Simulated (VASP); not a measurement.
# KNaCl2 (R-3m) in VASP: a series of runs

Runs on KNaCl2. Level: PBEsol. Tasks: single point.

All numbers are computed with VASP 6.6.1; they aren't measurements. Logs are shortened: lines on timing, memory, paths and dates and some standing lists are left out, and cuts for length are marked.

### 1 The cell of the first run

It takes space group R-3m (No. 166, trigonal). The conventional cell has a = 4.169 Å, b = 4.169 Å, c = 20.715 Å, α = 90.00°, β = 90.00°, γ = 120.00°. Within 4.3 Å of K (site symmetry -3m) lie 6 Cl at 3.23 Å and 6 K at 4.17 Å and 6 Na at 4.21 Å. Na (site symmetry -3m) has 6 Cl at 2.73 Å within 3.6 Å. Within 3.6 Å of Cl (site symmetry 3m) lie 3 Na at 2.73 Å and 3 K at 3.23 Å and 3 Cl at 3.54 Å.

### 2 Single point, PBEsol

Contents of INCAR:

```
  ALGO = Normal
  EDIFF = 1E-6
  ENCUT = 520
  GGA = PS
  ISIF = 2
  ISMEAR = -1
  LASPH = T
  LCHARG = F
  LREAL = F
  LWAVE = F
  NBANDS = 23
  NELM = 80
  PREC = Accurate
  SIGMA = 0.35
```

Contents of KPOINTS:

```
k-points
0
Gamma
  6 6 6
```

Contents of POSCAR:

```
KNaCl2
1.0
    2.0847390435      1.2036246480      6.9048485492
   -2.0847390435      1.2036246480      6.9048485492
    0.0000000000     -2.4072492959      6.9048485492
K Na Cl
1 1 2
Direct
    0.5000000000      0.5000000000      0.5000000000
    0.0000000000      0.0000000000      0.0000000000
    0.7292036696      0.7292036696      0.7292036696
    0.2707963304      0.2707963304      0.2707963304
```

Potentials or basis: VASP PAW PBE potentials, release 64 (K_sv, Na_pv, Cl).

Started as:

```console
$ cat potpaw_PBE.64/K_sv/POTCAR potpaw_PBE.64/Na_pv/POTCAR potpaw_PBE.64/Cl/POTCAR > POTCAR
$ mpirun -np 1 vasp_std > vasp.out
```

OUTCAR:

```text
EDIFF = 1E-6
   ENCUT = 520
   GGA = PS
   ISIF = 2
   ISMEAR = -1
   LASPH = T
   LREAL = F
   NELM = 80
   PREC = Accurate

 ion  position               nearest neighbor table
   1  0.500  0.500  0.500-   4 3.23   4 3.23   3 3.23   3 3.23   4 3.23   3 3.23
   2  0.000  0.000  0.000-
   3  0.729  0.729  0.729-   1 3.23   1 3.23   1 3.23
   4  0.271  0.271  0.271-   1 3.23   1 3.23   1 3.23

  LATTYP: Found a trigonal (rhomboedric) cell.
 ALAT       =     7.3124402671
 COS(alpha) =     0.8374418557

  Lattice vectors:

 A1 = (   2.0847390435,   1.2036246480,   6.9048485492)
 A2 = (  -2.0847390435,   1.2036246480,   6.9048485492)
 A3 = (   0.0000000000,  -2.4072492959,   6.9048485492)

Analysis of symmetry for initial positions (statically):
=====================================================================
 Subroutine PRICEL returns:
 Original cell was already a primitive cell.

 Routine SETGRP: Setting up the symmetry group for a
 trigonal (rhombohedral) supercell.

 Subroutine GETGRP returns: Found 12 space group operations
 (whereof 12 operations were pure point group operations)
 out of a pool of 12 trial point group operations.

The static configuration has the point symmetry D_3d.

Analysis of symmetry for dynamics (positions and initial velocities):
=====================================================================
 Subroutine PRICEL returns:
 Original cell was already a primitive cell.

 Routine SETGRP: Setting up the symmetry group for a
 trigonal (rhombohedral) supercell.

 Subroutine GETGRP returns: Found 12 space group operations
 (whereof 12 operations were pure point group operations)
 out of a pool of 12 trial point group operations.

The dynamic configuration has the point symmetry D_3d.

 Subroutine INISYM returns: Found 12 space group operations
 (whereof 12 operations are pure point group operations),
 and found     1 'primitive' translations

----------------------------------------------------------------------------------------

                                     Primitive cell

  volume of cell :     103.9557

  direct lattice vectors                    reciprocal lattice vectors
     2.084739043  1.203624648  6.904848549     0.239838171  0.138470633  0.048275256
    -2.084739043  1.203624648  6.904848549    -0.239838171  0.138470633  0.048275256
     0.000000000 -2.407249296  6.904848549     0.000000000 -0.276941266  0.048275256

  length of vectors
     7.312440267  7.312440267  7.312440267     0.281117351  0.281117351  0.281117351

  position of ions in fractional coordinates (direct lattice)
     0.500000000  0.500000000  0.500000000
     0.000000000  0.000000000  0.000000000
     0.729203670  0.729203670  0.729203670
     0.270796330  0.270796330  0.270796330

  ion indices of the primitive-cell ions
   primitive index   ion index
                 1           1
                 2           2
                 3           3
                 4           4

----------------------------------------------------------------------------------------

 KPOINTS: k-points

Automatic generation of k-mesh.
 Grid dimensions read from file:
 generate k-points for:    6    6    6

 Generating k-lattice:

  Cartesian coordinates                     Fractional coordinates (reciprocal lattice)
     0.039973029  0.023078439  0.008045876     0.166666667  0.000000000  0.000000000
    -0.039973029  0.023078439  0.008045876     0.000000000  0.166666667  0.000000000
     0.000000000 -0.046156878  0.008045876     0.000000000  0.000000000  0.166666667

  Length of vectors
     0.046852892  0.046852892  0.046852892

  Shift w.r.t. Gamma in fractional coordinates (k-lattice)
     0.000000000  0.000000000  0.000000000

 Subroutine IBZKPT returns following result:
 ===========================================

 Found     32 irreducible k-points:

 Following reciprocal coordinates:
            Coordinates               Weight
  0.000000  0.000000  0.000000      1.000000
  0.166667 -0.000000 -0.000000      6.000000
  0.333333 -0.000000 -0.000000      6.000000
  0.500000  0.000000 -0.000000      3.000000
  0.166667  0.166667 -0.000000      6.000000
  0.333333  0.166667 -0.000000     12.000000
[... 16 lines left out ...]
  0.500000  0.500000  0.166667      6.000000
 -0.333333  0.500000  0.166667     12.000000
 [... further k-points ...]
   k-points           NKPTS =     32   k-points in BZ     NKDIM =     32   number of bands    NBANDS=     23
   number of dos      NEDOS =    301   number of ions     NIONS =      4
   total plane-waves  NPLWV = 157464
   dimension x,y,z NGX =    54 NGY =   54 NGZ =   54
   dimension x,y,z NGXF=   108 NGYF=  108 NGZF=  108
   ions per type =               1   1   2
   NGX,Y,Z   is equivalent  to a cutoff of  12.28, 12.28, 12.28 a.u.
   NGXF,Y,Z  is equivalent  to a cutoff of  24.55, 24.55, 24.55 a.u.
 SYSTEM =  unknown system
   PREC   = accura    normal or accurate (medium, high low for compatibility)
   ISTART =      0    job   : 0-new  1-cont  2-samecut
   ICHARG =      2    charge: 1-file 2-atom 10-const
   ISPIN  =      1    spin polarized calculation?
   LNONCOLLINEAR =      F non collinear calculations
   LSORBIT =      F    spin-orbit coupling
   LASPH  =      T    aspherical Exc in radial PAW
   ENCUT  =  520.0 eV  38.22 Ry    6.18 a.u.  13.60 13.60 13.60*2*pi/ulx,y,z
   NELM   =     80;   NELMIN=  2; NELMDL= -5     # of ELM steps
   EDIFF  = 0.1E-05   stopping-criterion for ELM
   LREAL  =      F    real-space projection
   EDIFFG = 0.1E-04   stopping-criterion for IOM
   NSW    =      0    number of steps for IOM
   IBRION =     -1    ionic relax: 0-MD 1-quasi-New 2-CG
   NFREE  =      0    steps in history (QN), initial steepest desc. (CG)
   ISIF   =      2    stress and relaxation
   ISYM   =      2    0-nonsym 1-usesym 2-fastsym
   POTIM  = 0.5000    time-step for ionic-motion
   TEBEG  =    0.0;   TEEND  =   0.0 temperature during run
   PSTRESS=    0.0 pullay stress
   NELECT =      30.0000    total number of electrons
   NUPDOWN=      -1.0000    fix difference up-down
   EMIN   =  10.00;   EMAX   =-10.00  energy-range for DOS
   EFERMI =   0.00;   METHOD = LEGACY
   ISMEAR =    -1;   SIGMA  =   0.35  broadening in eV -4-tet -1-fermi 0-gaus
   EFERMI_NEDOS =   21; number of points for ismear=-14 and -15
   IALGO  =     38    algorithm
   IMIX   =      4    mixing-type and parameters
     AMIX     =   0.40;   BMIX     =  1.00
     AMIX_MAG =   1.60;   BMIX_MAG =  1.00
  volume/ion in A,a.u.               =      25.99       175.38
  Fermi-wavevector in a.u.,A,eV,Ry     =   1.081847  2.044394 15.924163  1.170393
  Thomas-Fermi vector in A             =   2.217874
   LORBIT       =      0    0 simple, 1 ext, 2 COOP (PROOUT), +10 PAW based schemes
   GGA     = PS    functional components
   LHFCALC =     F    Hartree Fock is set to
   AEXX    =    0.0000 exact exchange contribution
   IVDW    =     0    specifies the selected vdW correction
   LEPSILON=     F    determine dielectric tensor
   LRPA    =     F    only Hartree local field effects (RPA)
 non-spin polarized calculation
  energy-cutoff  :      520.00
  volume of cell :      103.96
 maximum number of plane-waves:      2821
   NGX = 27   NGY = 27   NGZ = 27

 number of electron      30.0000002 magnetization

 Free energy of the ion-electron system (eV)
  ---------------------------------------------------
  ext. energy  EPLUGINS =         0.00000000
  ---------------------------------------------------
  free energy    TOTEN  =       -13.74403292 eV

  energy without entropy =      -13.73984556  energy(sigma->0) =      -13.74193924

 E-fermi :   1.9641     XC(G=0):  -8.1112

 val. band max:       -1.0046448777   @ k =   0.0000   0.0000   0.0000
 cond. band min:       3.5622026750   @ k =   0.0000   0.0000   0.0000
 fundamental gap:      4.5668475527
 Fermi energy:         1.9641212009

 k-point     1 :       0.0000    0.0000    0.0000
  band No.  band energies     occupation
      1     -28.7978      2.00000
      2     -21.4302      2.00000
      3     -21.3838      2.00000
      4     -21.3838      2.00000
      5     -13.5934      2.00000
      6     -13.3631      2.00000
[... 15 lines left out ...]
     22       8.6802      0.00000
     23       9.7258      0.00000

 k-point     2 :       0.1667   -0.0000   -0.0000
  band No.  band energies     occupation
      1     -28.7943      2.00000
      2     -21.4288      2.00000
      3     -21.3890      2.00000
      4     -21.3847      2.00000
      5     -13.5559      2.00000
      6     -13.3220      2.00000
[... 15 lines left out ...]
     22       8.7762      0.00000
     23       8.9931      0.00000

 k-point     3 :       0.3333   -0.0000   -0.0000
  band No.  band energies     occupation
      1     -28.7871      2.00000
      2     -21.4261      2.00000
      3     -21.3992      2.00000
      4     -21.3864      2.00000
      5     -13.4484      2.00000
      6     -13.2794      2.00000
[... 15 lines left out ...]
     22       9.0551      0.00000
     23       9.2184      0.00000

 k-point     4 :       0.5000    0.0000   -0.0000
  band No.  band energies     occupation
      1     -28.7836      2.00000
      2     -21.4248      2.00000
      3     -21.4042      2.00000
      4     -21.3873      2.00000
      5     -13.3618      2.00000
      6     -13.2934      2.00000
[... 15 lines left out ...]
     22       9.2848      0.00000
     23      10.0975      0.00000

 k-point     5 :       0.1667    0.1667   -0.0000
  band No.  band energies     occupation
      1     -28.7943      2.00000
      2     -21.4288      2.00000
      3     -21.3890      2.00000
      4     -21.3847      2.00000
      5     -13.5718      2.00000
      6     -13.3017      2.00000
[... 434 lines left out ...]
 k-point    22 :      -0.1667    0.3333    0.1667
  band No.  band energies     occupation
      1     -28.7836      2.00000
      2     -21.4247      2.00000
      3     -21.4015      2.00000
      4     -21.3902      2.00000
      5     -13.4134      2.00000
      6     -13.2315      2.00000
[... 15 lines left out ...]
     22       9.4072      0.00000
     23       9.4907      0.00000

 k-point    23 :       0.5000    0.5000    0.1667
  band No.  band energies     occupation
      1     -28.7871      2.00000
      2     -21.4261      2.00000
      3     -21.3993      2.00000
      4     -21.3864      2.00000
      5     -13.4830      2.00000
      6     -13.2417      2.00000
[... 15 lines left out ...]
     22       8.9878      0.00000
     23       9.3570      0.00000

 k-point    24 :      -0.3333    0.5000    0.1667
  band No.  band energies     occupation
      1     -28.7836      2.00000
      2     -21.4247      2.00000
      3     -21.4015      2.00000
      4     -21.3902      2.00000
      5     -13.3895      2.00000
      6     -13.2651      2.00000
[... 15 lines left out ...]
     22       9.3315      0.00000
     23       9.5733      0.00000

 [... further k-points ...]

------------------------ aborting loop because EDIFF is reached ----------------------------------------

  FORCE on cell =-STRESS in cart. coord.  units (eV):
  Direction    XX          YY          ZZ          XY          YZ          ZX
  --------------------------------------------------------------------------------------
  -------------------------------------------------------------------------------------
  Total        0.4341027      0.4341027     -0.2874909      0.0000000     -0.0000000      0.0000000
  in kB        6.6904434      6.6904434     -4.4308452      0.0000000     -0.0000000      0.0000000
  external PRESSURE =       2.9833472 kB  Pullay stress =       0.0000000 kB

 VOLUME and BASIS-vectors are now :
 -----------------------------------------------------------------------------
  energy-cutoff  :      520.00
  volume of cell :      103.96
      direct lattice vectors                 reciprocal lattice vectors
     2.084739043  1.203624648  6.904848549     0.239838171  0.138470633  0.048275256
    -2.084739043  1.203624648  6.904848549    -0.239838171  0.138470633  0.048275256
     0.000000000 -2.407249296  6.904848549     0.000000000 -0.276941266  0.048275256

 POSITION                                       TOTAL-FORCE (eV/Angst)
 -----------------------------------------------------------------------------------
      0.00000      0.00000     10.35727         0.000000      0.000000      0.000000
      0.00000      0.00000      0.00000        -0.000000      0.000000      0.000000
      0.00000      0.00000     15.10512        -0.000000      0.000000      0.878520
      0.00000      0.00000      5.60942        -0.000000     -0.000000     -0.878520
 -----------------------------------------------------------------------------------
    total drift:                               -0.000000     -0.000000     -0.000000

  FREE ENERGIE OF THE ION-ELECTRON SYSTEM (eV)
  ---------------------------------------------------
  free  energy   TOTEN  =       -13.7440329236 eV

  energy  without entropy=      -13.7398455615  energy(sigma->0) =      -13.74193924
```

Wall time 2.5 min (1 thread of Intel Xeon Platinum 8488C (Sapphire Rapids), shared host); peak memory 0.42 GiB.

What came out:

```yaml
Free_energy: -13.7440 eV
Pressure: 0.3 GPa
Largest_force: 0.879 eV/Å
Band_gap_on_the_k_mesh: 4.57 eV
```

Forces in eV/Å, atoms in the order of the input:
```
K    0.000  0.000  0.000
Na   0.000  0.000  0.000
Cl   0.000  0.000  0.879
Cl   0.000  0.000 -0.879
```

Stress tensor (GPa, compression positive):
```
 0.67  0.00  0.00
 0.00  0.67  0.00
 0.00  0.00 -0.44
```

Caveat: so wide a smearing shifts energies and pressures; the PAW data sets were made with another functional, which shifts forces and pressure a little.

### 3 Single point, PBEsol

Contents of INCAR:

```
  ALGO = Normal
  EDIFF = 1E-7
  ENCUT = 520
  GGA = PS
  ISIF = 2
  ISMEAR = -1
  LASPH = T
  LCHARG = F
  LREAL = F
  LWAVE = F
  NBANDS = 23
  NELM = 100
  PREC = Accurate
  SIGMA = 0.35
```

KPOINTS is that of step 2.

Contents of POSCAR:

```
KNaCl2
1.0
    2.0403755157      1.1780113533      7.2083746469
   -2.0403755157      1.1780113533      7.2083746469
    0.0000000000     -2.3560227065      7.2083746469
K Na Cl
1 1 2
Direct
    0.5000000000      0.5000000000      0.5000000000
    0.0000000000      0.0000000000      0.0000000000
    0.7332249985      0.7332249985      0.7332249985
    0.2667750015      0.2667750015      0.2667750015
```

Potentials or basis: VASP PAW PBE potentials, release 64 (K_sv, Na_pv, Cl).

Started as:

```console
$ cat potpaw_PBE.64/K_sv/POTCAR potpaw_PBE.64/Na_pv/POTCAR potpaw_PBE.64/Cl/POTCAR > POTCAR
$ mpirun -np 1 vasp_std > vasp.out
```

It took 2.6 min on 1 thread of Intel Xeon Platinum 8488C (Sapphire Rapids), shared host; peak memory 0.45 GiB.

It converged, with:

* Free energy: -13.8286 eV
* Pressure: 0.0 GPa
* Largest force: 0.624 eV/Å
* Band gap on the k mesh: 4.62 eV

Forces in eV/Å, atoms in the order of the input:
```
K    0.000  0.000  0.000
Na   0.000  0.000  0.000
Cl   0.000  0.000  0.624
Cl   0.000  0.000 -0.624
```

Stress tensor (GPa, compression positive):
```
 0.68  0.00  0.00
 0.00  0.68  0.00
 0.00  0.00 -1.38
```

Levels at points of the mesh, in eV from the valence-band top:
| k point | band 12 | band 13 | band 14 | band 15 | band 16 | band 17 | band 18 | band 19 |
| --- | --- | --- | --- | --- | --- | --- | --- | --- |
| (0.00, 0.00, 0.00) | -0.32 | -0.12 | 0.00 | 0.00 | 4.62 | 7.21 | 7.28 | 8.69 |
| (0.50, 0.00, 0.00) | -0.74 | -0.61 | -0.41 | -0.22 | 6.56 | 7.75 | 7.88 | 8.85 |
| (0.50, 0.50, 0.00) | -0.55 | -0.50 | -0.45 | -0.29 | 6.25 | 7.09 | 7.70 | 9.56 |
| (0.50, 0.50, 0.50) | -0.25 | -0.25 | -0.08 | -0.08 | 5.64 | 6.41 | 7.03 | 8.89 |

Caveat: so wide a smearing shifts energies and pressures; the PAW data sets were made with another functional, which shifts forces and pressure a little. A k mesh can miss the band edges.
